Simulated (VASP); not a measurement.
# Th (Im-3m) in VASP: notebook, part 2 of 2

VASP 6.6.1. The steps go on from the part before.

## 4. Electric field gradients, PBE

This run uses another cell than the first one, of 34.71 Å³/atom.

File INCAR:

```
  ALGO = Normal
  EDIFF = 1E-8
  ENCUT = 400
  GGA = PE
  GGA_COMPAT = False
  ISIF = 2
  ISMEAR = -1
  LASPH = True
  LCHARG = False
  LEFG = True
  LMAXMIX = 6
  LREAL = False
  LWAVE = False
  NBANDS = 12
  NELM = 200
  PREC = Accurate
  SIGMA = 0.03
```

File KPOINTS:

```
k-points
0
Gamma
  14 14 14
```

File POSCAR:

```
Th
1.0
   -2.0550000000      2.0550000000      2.0550000000
    2.0550000000     -2.0550000000      2.0550000000
    2.0550000000      2.0550000000     -2.0550000000
Th
1
Direct
    0.0000000000      0.0000000000      0.0000000000
```

Potentials or basis: VASP PAW PBE potentials, release 64 (Th).

Command:

```bash
$ cat potpaw_PBE.64/Th/POTCAR > POTCAR
$ mpirun -np 1 vasp_std > vasp.out
```

OUTCAR:

```text
EDIFF = 1E-8
   ENCUT = 400
   GGA = PE
   ISIF = 2
   ISMEAR = -1
   LASPH = True
   LREAL = False
   NELM = 200
   PREC = Accurate

 ion  position               nearest neighbor table
   1  0.000  0.000  0.000-

  LATTYP: Found a body centered cubic cell.
 ALAT       =     4.1100000000

  Lattice vectors:

 A1 = (  -2.0550000000,   2.0550000000,   2.0550000000)
 A2 = (   2.0550000000,  -2.0550000000,   2.0550000000)
 A3 = (   2.0550000000,   2.0550000000,  -2.0550000000)

Analysis of symmetry for initial positions (statically):
=====================================================================
 Subroutine PRICEL returns:
 Original cell was already a primitive cell.

 Routine SETGRP: Setting up the symmetry group for a
 body centered cubic supercell.

 Subroutine GETGRP returns: Found 48 space group operations
 (whereof 48 operations were pure point group operations)
 out of a pool of 48 trial point group operations.

The static configuration has the point symmetry O_h .

Analysis of symmetry for dynamics (positions and initial velocities):
=====================================================================
 Subroutine PRICEL returns:
 Original cell was already a primitive cell.

 Routine SETGRP: Setting up the symmetry group for a
 body centered cubic supercell.

 Subroutine GETGRP returns: Found 48 space group operations
 (whereof 48 operations were pure point group operations)
 out of a pool of 48 trial point group operations.

The dynamic configuration has the point symmetry O_h .
[... 159 lines left out ...]
      7       8.1240      0.00000
      8       8.1240      0.00000
      9       8.2391      0.00000
     10       8.2391      0.00000
     11       8.2391      0.00000
     12       9.9329      0.00000
[... 331 lines left out ...]
 k-point    24 :       0.3571    0.2857    0.0000
  band No.  band energies     occupation
      1     -32.5099      2.00000
      2     -11.1115      2.00000
      3     -10.8312      2.00000
      4      -9.8877      2.00000
      5       5.4654      2.00000
      6       6.9664      0.94675
      7       7.5330      0.00000
      8       8.5915      0.00000
      9       8.8624      0.00000
     10       9.1154      0.00000
     11       9.6814      0.00000
     12       9.6966      0.00000

 [... further k-points ...]

------------------------ aborting loop because EDIFF is reached ----------------------------------------

  FORCE on cell =-STRESS in cart. coord.  units (eV):
  Direction    XX          YY          ZZ          XY          YZ          ZX
  --------------------------------------------------------------------------------------
  -------------------------------------------------------------------------------------
  Total       -0.6811298     -0.6811298     -0.6811298      0.0000000     -0.0000000      0.0000000
  in kB      -31.4372819    -31.4372819    -31.4372819      0.0000000     -0.0000000      0.0000000
  external PRESSURE =     -31.4372819 kB  Pullay stress =       0.0000000 kB

 VOLUME and BASIS-vectors are now :
 -----------------------------------------------------------------------------
  energy-cutoff  :      400.00
  volume of cell :       34.71
      direct lattice vectors                 reciprocal lattice vectors
    -2.055000000  2.055000000  2.055000000     0.000000000  0.243309002  0.243309002
     2.055000000 -2.055000000  2.055000000     0.243309002  0.000000000  0.243309002
     2.055000000  2.055000000 -2.055000000     0.243309002  0.243309002  0.000000000

 POSITION                                       TOTAL-FORCE (eV/Angst)
 -----------------------------------------------------------------------------------
      0.00000      0.00000      0.00000         0.000000      0.000000     -0.000000
 -----------------------------------------------------------------------------------
    total drift:                                0.000000      0.000000      0.000000

  FREE ENERGIE OF THE ION-ELECTRON SYSTEM (eV)
  ---------------------------------------------------
  free  energy   TOTEN  =        -7.2802687177 eV

  energy  without entropy=       -7.2734926059  energy(sigma->0) =       -7.27688066

 Electric field gradients (V/A^2)
---------------------------------------------------------------------
 ion       V_xx      V_yy      V_zz      V_xy      V_xz      V_yz
---------------------------------------------------------------------
   1      -0.000     0.000    -0.000     0.001     0.001     0.001
---------------------------------------------------------------------

 Electric field gradients after diagonalization (V/A^2)
 (convention: |V_zz| > |V_xx| > |V_yy|)
----------------------------------------------------------------------
 ion       V_xx      V_yy      V_zz     asymmetry (V_yy - V_xx)/ V_zz
----------------------------------------------------------------------
   1      -0.001    -0.001     0.001       0.000
----------------------------------------------------------------------

           NMR quadrupolar parameters

 Cq : quadrupolar parameter    Cq=e*Q*V_zz/h
 eta: asymmetry parameters     (V_yy - V_xx)/ V_zz
 Q  : nuclear electric quadrupole moment in mb (millibarn)
----------------------------------------------------------------------
 ion       Cq(MHz)       eta       Q (mb)
----------------------------------------------------------------------
   1       0.000       0.000       1.000
----------------------------------------------------------------------
```

OSZICAR:

```text
N       E                     dE             d eps       ncg     rms          rms(c)
DAV:   1     0.898293070171E+02    0.89829E+02   -0.47032E+03  2496   0.789E+02
DAV:   2    -0.170833300801E+01   -0.91538E+02   -0.88633E+02  2948   0.192E+02
DAV:   3    -0.809904374600E+01   -0.63907E+01   -0.61824E+01  3592   0.590E+01
DAV:   4    -0.830526311322E+01   -0.20622E+00   -0.20483E+00  3836   0.104E+01
DAV:   5    -0.831398676803E+01   -0.87237E-02   -0.87188E-02  3784   0.164E+00    0.200E+01
DAV:   6    -0.746420262300E+01    0.84978E+00   -0.14029E+00  3660   0.699E+00    0.135E+01
DAV:   7    -0.730297420314E+01    0.16123E+00   -0.15870E+00  3828   0.738E+00    0.400E+00
DAV:   8    -0.729517180918E+01    0.78024E-02   -0.36514E-01  3212   0.403E+00    0.747E-01
DAV:   9    -0.728036329826E+01    0.14809E-01   -0.84622E-02  3256   0.192E+00    0.163E-01
DAV:  10    -0.728026566101E+01    0.97637E-04   -0.18421E-03  3640   0.341E-01    0.413E-02
DAV:  11    -0.728026947593E+01   -0.38149E-05   -0.94971E-05  3820   0.736E-02    0.223E-02
DAV:  12    -0.728026866478E+01    0.81115E-06   -0.18746E-06  3640   0.894E-03    0.403E-03
DAV:  13    -0.728026872597E+01   -0.61192E-07   -0.15438E-07  3672   0.324E-03    0.120E-03
DAV:  14    -0.728026871773E+01    0.82443E-08   -0.37463E-08  4020   0.138E-03
   1 F= -.72802687E+01 E0= -.72768807E+01  d E =-.677611E-02
```

stdout:

```text
POSCAR found type information on POSCAR Th
 POSCAR found :  1 types and       1 ions
 scaLAPACK will be used
 LDA part: xc-table for (Slater+PW92), standard interpolation
 POSCAR, INCAR and KPOINTS ok, starting setup
 FFT: planning ... GRIDC
 FFT: planning ... GRID_SOFT
 FFT: planning ... GRID
 WAVECAR not read
 entering main loop
ion   1
```

Wall time 16 s (1 thread of Intel Xeon Platinum 8488C (Sapphire Rapids), shared host); peak memory 0.17 GiB.

What came out:

| Quantity | Value |
| --- | --- |
| Free energy | -7.2803 eV |
| Pressure | -3.1 GPa |
| Band gap on the k mesh | zero (bands 6 and 7 overlap by 1.63 eV) |
| Largest electric field gradient by atom | under 0.05 V/Å² on every atom |

Levels at points of the mesh, in eV from the Fermi level:
| k point | band 3 | band 4 | band 5 | band 6 | band 7 | band 8 | band 9 | band 10 |
| --- | --- | --- | --- | --- | --- | --- | --- | --- |
| (0.00, 0.00, 0.00) | -16.60 | -16.60 | -4.60 | 1.16 | 1.16 | 1.16 | 1.28 | 1.28 |
| (0.50, 0.00, 0.00) | -17.20 | -16.63 | -2.74 | -0.72 | 1.20 | 1.52 | 2.00 | 2.66 |
| (0.50, 0.50, 0.50) | -17.89 | -17.89 | -2.59 | -2.59 | 1.50 | 1.92 | 1.92 | 1.92 |

Caveat: the cell stands under tension; spin-orbit coupling is left out, which moves the levels of the heavy elements.

## 5. Electric field gradients, PBE

This run uses another cell than the first one, of 34.71 Å³/atom.

File INCAR:

```
SYSTEM = Th
PREC = Accurate
ENCUT = 400
EDIFF = 1E-8
ISMEAR = -1
SIGMA = 0.03
LREAL = .FALSE.
LASPH = .TRUE.
NELM = 200
ALGO = Normal
ISIF = 2
LWAVE = .FALSE.
LCHARG = .FALSE.
GGA = PE
LEFG = .TRUE.
NBANDS = 12
GGA_COMPAT = .FALSE.
LMAXMIX = 6
```

File KPOINTS:

```
regular mesh
0
G
  14 14 14
  0 0 0
```

POSCAR is that of step 4.

Potentials or basis: VASP PAW PBE potentials, release 64 (Th).

Command:

```bash
$ cat potpaw_PBE.64/Th/POTCAR > POTCAR
$ mpirun -np 1 vasp_std > vasp.out
```

OUTCAR:

```text
SYSTEM = Th
   PREC = Accurate
   ENCUT = 400
   EDIFF = 1E-8
   ISMEAR = -1
   LREAL = .FALSE.
   LASPH = .TRUE.
   NELM = 200
   ISIF = 2
   GGA = PE

 ion  position               nearest neighbor table
   1  0.000  0.000  0.000-

  LATTYP: Found a body centered cubic cell.
 ALAT       =     4.1100000000

  Lattice vectors:

 A1 = (  -2.0550000000,   2.0550000000,   2.0550000000)
 A2 = (   2.0550000000,  -2.0550000000,   2.0550000000)
 A3 = (   2.0550000000,   2.0550000000,  -2.0550000000)

[... 563 lines left out ...]
    total drift:                                0.000000      0.000000      0.000000

  FREE ENERGIE OF THE ION-ELECTRON SYSTEM (eV)
  ---------------------------------------------------
  free  energy   TOTEN  =        -7.2802687177 eV

  energy  without entropy=       -7.2734926059  energy(sigma->0) =       -7.27688066

 Electric field gradients (V/A^2)
---------------------------------------------------------------------
 ion       V_xx      V_yy      V_zz      V_xy      V_xz      V_yz
---------------------------------------------------------------------
   1      -0.000     0.000    -0.000     0.001     0.001     0.001
---------------------------------------------------------------------

 Electric field gradients after diagonalization (V/A^2)
 (convention: |V_zz| > |V_xx| > |V_yy|)
----------------------------------------------------------------------
 ion       V_xx      V_yy      V_zz     asymmetry (V_yy - V_xx)/ V_zz
----------------------------------------------------------------------
   1      -0.001    -0.001     0.001       0.000
----------------------------------------------------------------------

           NMR quadrupolar parameters

 Cq : quadrupolar parameter    Cq=e*Q*V_zz/h
 eta: asymmetry parameters     (V_yy - V_xx)/ V_zz
 Q  : nuclear electric quadrupole moment in mb (millibarn)
----------------------------------------------------------------------
 ion       Cq(MHz)       eta       Q (mb)
----------------------------------------------------------------------
   1       0.000       0.000       1.000
----------------------------------------------------------------------
```

Wall time 16 s (1 thread of Intel Xeon Platinum 8488C (Sapphire Rapids), shared host); peak memory 0.17 GiB.

What came out:

```
Free energy                             : -7.2803 eV
Pressure                                : -3.1 GPa
Band gap on the k mesh                  : zero (bands 6 and 7 overlap by 1.63 eV)
Largest electric field gradient by atom : under 0.05 V/Å² on every atom
```

Levels at points of the mesh, in eV from the Fermi level:
```tsv
k point	band 4	band 5	band 6	band 7	band 8	band 9
(0.00, 0.00, 0.00)	-16.60	-4.60	1.16	1.16	1.16	1.28
(0.50, 0.00, 0.00)	-16.63	-2.74	-0.72	1.20	1.52	2.00
(0.50, 0.50, 0.50)	-17.89	-2.59	-2.59	1.50	1.92	1.92
```

Caveat: the cell stands under tension; spin-orbit coupling is left out, which moves the levels of the heavy elements.

## 6. Overview

```csv
cell,gap on the mesh (eV),pressure (GPa)
"a = 3.499 Å, angles 109.5°, 1 atom",none,-0.7
"a = 3.529 Å, angles 109.5°, 1 atom",none,-2.0
"a = 3.559 Å, angles 109.5°, 1 atom",none,-3.1
```

Alike in all rows: task electric field gradients; level PBE; potentials or basis VASP PAW PBE potentials, release 64 (Th); no spin polarisation; k mesh 14 × 14 × 14; cutoff (eV) 400; smearing fermi-dirac 0.03 eV.

Caveats: spin-orbit coupling is left out, which moves the levels of the heavy elements; the cell stands under tension (at least some runs).

Total energies depend on the potentials used, so only differences within one code and one set of settings carry meaning.
